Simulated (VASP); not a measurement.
# SnSeS in VASP: single point with PBE+D3(BJ)

Aim: the single point of SnSeS with PBE+D3(BJ).

Program: VASP 6.6.1. These are calculated values, not measurements. Logs are shortened: lines on timing, memory, paths and dates and some standing lists are left out, and cuts for length are marked.

## Step 1: The cell of the first run

The cell holds a slab with vacuum, 6 atoms: a = 3.745 Å, b = 3.745 Å, c = 23.668 Å, α = 90.00°, β = 90.00°, γ = 120.00°.

## Step 2: Single point, PBE+D3(BJ) (layers slid over each other, then relaxed in part)

INCAR

```
PREC = Accurate ; ENCUT = 400
EDIFF = 1E-6 ; ISMEAR = 0
SIGMA = 0.05 ; LREAL = False
LASPH = True ; NELM = 120
ALGO = Normal ; ISIF = 2
LWAVE = False ; LCHARG = True
LDIPOL = True ; IDIPOL = 3
DIPOL = 0.5 0.5 0.387 ; GGA = PE
IVDW = 12 ; LELF = True
LVHAR = True ; LVACPOTAV = True
NBANDS = 35 ; GGA_COMPAT = False
NELMDL = -8
```

KPOINTS

```
regular mesh
0
Gamma
  9 9 1
```

POSCAR

```
SnSeS
1.0
    3.7452215753      0.0000000000      0.0000000000
   -1.8726107876      3.2434570270      0.0000000000
    0.0000000000      0.0000000000     23.6676267419
Se Sn S
2 2 2
Direct
    0.0000000000      0.0000000000      0.1901331320
    1.1666666667      0.6666666667      0.4523301834
    0.3333333333      0.6666666667      0.2585675394
    1.5000000000      1.3333333333      0.5207003149
    0.6666666667      0.3333333333      0.3202939073
    1.8333333333      1.0000000000      0.5824816652
```

Potentials or basis: VASP PAW PBE potentials, release 64 (Se, Sn_d, S).

On the command line:

```
$ cat potpaw_PBE.64/Se/POTCAR potpaw_PBE.64/Sn_d/POTCAR potpaw_PBE.64/S/POTCAR > POTCAR
$ mpirun -np 1 vasp_std > vasp.out
```

OUTCAR:

```text
PREC = Accurate
   ENCUT = 400
   EDIFF = 1E-6
   ISMEAR = 0
   LREAL = False
   LASPH = True
   NELM = 120
   ISIF = 2
   GGA = PE
   IVDW = 12
   NELMDL = -8
 IVDW          = 12

 ion  position               nearest neighbor table
   1  0.000  0.000  0.190-   3 2.70   3 2.70   3 2.70
   2  0.167  0.667  0.452-   4 2.70   4 2.70   4 2.70
   3  0.333  0.667  0.259-   5 2.61   5 2.61   5 2.61   1 2.70   1 2.70   1 2.70
   4  0.500  0.333  0.521-   6 2.61   6 2.61   6 2.61   2 2.70   2 2.70   2 2.70
   5  0.667  0.333  0.320-   3 2.61   3 2.61   3 2.61
   6  0.833  0.000  0.582-   4 2.61   4 2.61   4 2.61

  LATTYP: Found a hexagonal cell.
 ALAT       =     3.7452215753
 C/A-ratio  =     6.3194196301

  Lattice vectors:

 A1 = (   3.7452215753,   0.0000000000,   0.0000000000)
 A2 = (  -1.8726107876,   3.2434570270,   0.0000000000)
 A3 = (   0.0000000000,   0.0000000000,  23.6676267419)

Analysis of symmetry for initial positions (statically):
=====================================================================
 Subroutine PRICEL returns:
 Original cell was already a primitive cell.

 Routine SETGRP: Setting up the symmetry group for a
 hexagonal supercell.

 Subroutine GETGRP returns: Found  1 space group operations
 (whereof  1 operations were pure point group operations)
 out of a pool of 24 trial point group operations.

The static configuration has the point symmetry C_1 .

Analysis of symmetry for dynamics (positions and initial velocities):
=====================================================================
 Subroutine PRICEL returns:
 Original cell was already a primitive cell.

 Routine SETGRP: Setting up the symmetry group for a
 hexagonal supercell.

 Subroutine GETGRP returns: Found  1 space group operations
 (whereof  1 operations were pure point group operations)
 out of a pool of 24 trial point group operations.

The dynamic configuration has the point symmetry C_1 .

 Subroutine INISYM returns: Found  1 space group operations
 (whereof  1 operations are pure point group operations),
 and found     1 'primitive' translations

----------------------------------------------------------------------------------------

                                     Primitive cell

  volume of cell :     287.5017

  direct lattice vectors                    reciprocal lattice vectors
     3.745221575  0.000000000  0.000000000     0.267006899  0.154156505  0.000000000
    -1.872610788  3.243457027  0.000000000     0.000000000  0.308313010  0.000000000
     0.000000000  0.000000000 23.667626742     0.000000000  0.000000000  0.042251807

  length of vectors
     3.745221575  3.745221575 23.667626742     0.308313010  0.308313010  0.042251807

  position of ions in fractional coordinates (direct lattice)
     0.000000000  0.000000000  0.190133132
     0.166666667  0.666666667  0.452330183
     0.333333333  0.666666667  0.258567539
     0.500000000  0.333333333  0.520700315
     0.666666667  0.333333333  0.320293907
     0.833333333  0.000000000  0.582481665

  ion indices of the primitive-cell ions
   primitive index   ion index
                 1           1
                 2           2
                 3           3
                 4           4
                 5           5
                 6           6

----------------------------------------------------------------------------------------

 KPOINTS: regular mesh

Automatic generation of k-mesh.
 Grid dimensions read from file:
 generate k-points for:    9    9    1

 Generating k-lattice:

  Cartesian coordinates                     Fractional coordinates (reciprocal lattice)
     0.029667433  0.017128501  0.000000000     0.111111111  0.000000000  0.000000000
     0.000000000  0.034257001  0.000000000     0.000000000  0.111111111  0.000000000
     0.000000000  0.000000000  0.042251807     0.000000000  0.000000000  1.000000000

  Length of vectors
     0.034257001  0.034257001  0.042251807

  Shift w.r.t. Gamma in fractional coordinates (k-lattice)
     0.000000000  0.000000000  0.000000000

 Subroutine IBZKPT returns following result:
 ===========================================

 Found     41 irreducible k-points:

 Following reciprocal coordinates:
            Coordinates               Weight
  0.000000  0.000000  0.000000      1.000000
  0.111111 -0.000000  0.000000      2.000000
  0.000000  0.111111  0.000000      2.000000
 -0.111111  0.111111  0.000000      2.000000
  0.222222 -0.000000  0.000000      2.000000
  0.000000  0.222222  0.000000      2.000000
[... 16 lines left out ...]
  0.333333  0.111111  0.000000      2.000000
 -0.111111  0.444444  0.000000      2.000000
 [... further k-points ...]
   k-points           NKPTS =     41   k-points in BZ     NKDIM =     41   number of bands    NBANDS=     35
   number of dos      NEDOS =    301   number of ions     NIONS =      6
   total plane-waves  NPLWV =  92160
   dimension x,y,z NGX =    24 NGY =   24 NGZ =  160
   dimension x,y,z NGXF=    48 NGYF=   48 NGZF=  320
   ions per type =               2   2   2
   NGX,Y,Z   is equivalent  to a cutoff of  10.65, 10.65, 11.24 a.u.
   NGXF,Y,Z  is equivalent  to a cutoff of  21.31, 21.31, 22.48 a.u.
 SYSTEM =  unknown system
   PREC   = accura    normal or accurate (medium, high low for compatibility)
   ISTART =      0    job   : 0-new  1-cont  2-samecut
   ICHARG =      2    charge: 1-file 2-atom 10-const
   ISPIN  =      1    spin polarized calculation?
   LNONCOLLINEAR =      F non collinear calculations
   LSORBIT =      F    spin-orbit coupling
   LASPH  =      T    aspherical Exc in radial PAW
   ENCUT  =  400.0 eV  29.40 Ry    5.42 a.u.   6.11  6.11 38.60*2*pi/ulx,y,z
   NELM   =    120;   NELMIN=  2; NELMDL= -8     # of ELM steps
   EDIFF  = 0.1E-05   stopping-criterion for ELM
   LREAL  =      F    real-space projection
   EDIFFG = 0.1E-04   stopping-criterion for IOM
   NSW    =      0    number of steps for IOM
   IBRION =     -1    ionic relax: 0-MD 1-quasi-New 2-CG
   NFREE  =      0    steps in history (QN), initial steepest desc. (CG)
   ISIF   =      2    stress and relaxation
   ISYM   =      2    0-nonsym 1-usesym 2-fastsym
   POTIM  = 0.5000    time-step for ionic-motion
   TEBEG  =    0.0;   TEEND  =   0.0 temperature during run
   PSTRESS=    0.0 pullay stress
   NELECT =      52.0000    total number of electrons
   NUPDOWN=      -1.0000    fix difference up-down
   EMIN   =  10.00;   EMAX   =-10.00  energy-range for DOS
   EFERMI =   0.00;   METHOD = LEGACY
   ISMEAR =     0;   SIGMA  =   0.05  broadening in eV -4-tet -1-fermi 0-gaus
   EFERMI_NEDOS =   21; number of points for ismear=-14 and -15
   IALGO  =     38    algorithm
   IMIX   =      4    mixing-type and parameters
     AMIX     =   0.40;   BMIX     =  1.00
     AMIX_MAG =   1.60;   BMIX_MAG =  1.00
  volume/ion in A,a.u.               =      47.92       323.36
  Fermi-wavevector in a.u.,A,eV,Ry     =   0.925826  1.749557 11.662273  0.857153
  Thomas-Fermi vector in A             =   2.051722
   LORBIT       =      0    0 simple, 1 ext, 2 COOP (PROOUT), +10 PAW based schemes
   GGA     = PE    functional components
   LHFCALC =     F    Hartree Fock is set to
   AEXX    =    0.0000 exact exchange contribution
   IVDW    =    12    specifies the selected vdW correction
   LEPSILON=     F    determine dielectric tensor
   LRPA    =     F    only Hartree local field effects (RPA)
 non-spin polarized calculation
 Gauss-broadening in eV      SIGMA  =   0.05
  energy-cutoff  :      400.00
  volume of cell :      287.50
 maximum number of plane-waves:      5264
   NGX = 13   NGY = 13   NGZ = 77

 dipolmoment           0.000000      0.000000     -0.000030 electrons x Angstroem

 number of electron      52.0000036 magnetization

 dipolmoment           0.000000      0.000000      0.039016 electrons x Angstroem

 Free energy of the ion-electron system (eV)
  ---------------------------------------------------
  ext. energy  EPLUGINS =         0.00000000
  ---------------------------------------------------
  free energy    TOTEN  =       -24.93222728 eV

  energy without entropy =      -24.93222728  energy(sigma->0) =      -24.93222728

 E-fermi :  -0.3702     XC(G=0):  -5.3095

 val. band max:       -0.6580417014   @ k =   0.0000   0.0000   0.0000
 cond. band min:      -0.0203613666   @ k =   0.0000   0.4444   0.0000
 fundamental gap:      0.6376803348
 Fermi energy:        -0.3702190012

 k-point     1 :       0.0000    0.0000    0.0000
  band No.  band energies     occupation
      1     -22.0938      2.00000
      2     -22.0934      2.00000
      3     -22.0563      2.00000
      4     -22.0390      2.00000
      5     -22.0384      2.00000
      6     -21.8259      2.00000
[... 27 lines left out ...]
     34       4.1904      0.00000
     35       4.7262      0.00000

 k-point     2 :       0.1111   -0.0000    0.0000
  band No.  band energies     occupation
      1     -22.0993      2.00000
      2     -22.0879      2.00000
      3     -22.0522      2.00000
      4     -22.0427      2.00000
      5     -22.0381      2.00000
      6     -21.8315      2.00000
[... 27 lines left out ...]
     34       4.4711      0.00000
     35       4.9706      0.00000

 k-point     3 :       0.0000    0.1111    0.0000
  band No.  band energies     occupation
      1     -22.0991      2.00000
      2     -22.0882      2.00000
      3     -22.0523      2.00000
      4     -22.0424      2.00000
      5     -22.0383      2.00000
      6     -21.8310      2.00000
[... 27 lines left out ...]
     34       4.4671      0.00000
     35       4.9704      0.00000
[... 723 lines left out ...]
 k-point    23 :       0.3333    0.1111    0.0000
  band No.  band energies     occupation
      1     -22.1398      2.00000
      2     -22.0735      2.00000
      3     -22.0612      2.00000
      4     -22.0266      2.00000
      5     -22.0146      2.00000
      6     -21.8719      2.00000
[... 27 lines left out ...]
     34       5.3861      0.00000
     35       5.4305      0.00000

 k-point    24 :      -0.1111    0.4444    0.0000
  band No.  band energies     occupation
      1     -22.1395      2.00000
      2     -22.0741      2.00000
      3     -22.0614      2.00000
      4     -22.0265      2.00000
      5     -22.0143      2.00000
      6     -21.8713      2.00000
[... 27 lines left out ...]
     34       5.3325      0.00000
     35       5.5779      0.00000

 [... further k-points ...]

------------------------ aborting loop because EDIFF is reached ----------------------------------------

 Edisp (eV)   -1.70934

 E8    (eV) :    -0.7482

  FORCE on cell =-STRESS in cart. coord.  units (eV):
  Direction    XX          YY          ZZ          XY          YZ          ZX
  --------------------------------------------------------------------------------------
  -------------------------------------------------------------------------------------
  Total      -0.01832    -0.06575    -0.02900     0.10683     0.07266     0.18701
  in kB      -0.10207    -0.36643    -0.16161     0.59534     0.40493     1.04216
  external pressure =       -0.21 kB  Pullay stress =        0.00 kB

 VOLUME and BASIS-vectors are now :
 -----------------------------------------------------------------------------
  energy-cutoff  :      400.00
  volume of cell :      287.50
      direct lattice vectors                 reciprocal lattice vectors
     3.745221575  0.000000000  0.000000000     0.267006899  0.154156505  0.000000000
    -1.872610788  3.243457027  0.000000000     0.000000000  0.308313010  0.000000000
     0.000000000  0.000000000 23.667626742     0.000000000  0.000000000  0.042251807

 POSITION                                       TOTAL-FORCE (eV/Angst)
 -----------------------------------------------------------------------------------
      0.00000      0.00000      4.50000        -0.013109      0.000288     -0.011285
     -0.62420      2.16230     10.70558         0.026234      0.039312     -0.011100
     -0.00000      2.16230      6.11968         0.001208      0.007449      0.009586
      1.24841      1.08115     12.32374        -0.002025     -0.009318      0.011734
      1.87261      1.08115      7.58060        -0.024583     -0.038694      0.000060
      3.12102      0.00000     13.78596         0.012275      0.000963      0.001005
 -----------------------------------------------------------------------------------
    total drift:                                0.000024      0.000028     -0.003508

  FREE ENERGIE OF THE ION-ELECTRON SYSTEM (eV)
  ---------------------------------------------------
  free  energy   TOTEN  =       -26.6415645396 eV

  energy  without entropy=      -26.6415645396  energy(sigma->0) =      -26.64156454

 vacuum level on the upper side and lower side of the slab         5.662         5.081
```

Wall time 8.1 min (1 thread of Oxide Virtual Turin-like, shared host); peak memory 0.42 GiB.

Results:

| Item | Value |
| --- | --- |
| Free energy | -26.6416 eV |
| Largest force | 0.049 eV/Å |
| Band gap on the k mesh | 0.64 eV (least direct gap 1.05 eV) |
| Dispersion energy per atom | -0.285 eV |

Forces on the atoms (eV/Å):
```
Se  -0.013  0.000 -0.011
Se   0.026  0.039 -0.011
Sn   0.001  0.007  0.010
Sn  -0.002 -0.009  0.012
S   -0.025 -0.039  0.000
S    0.012  0.001  0.001
```

Caveat: the cell differs from its parent crystal (layers slid over each other, then relaxed in part); semilocal functionals underestimate gaps, and a narrow one can read as zero; spin-orbit coupling is left out, which moves the levels of the heavy elements.
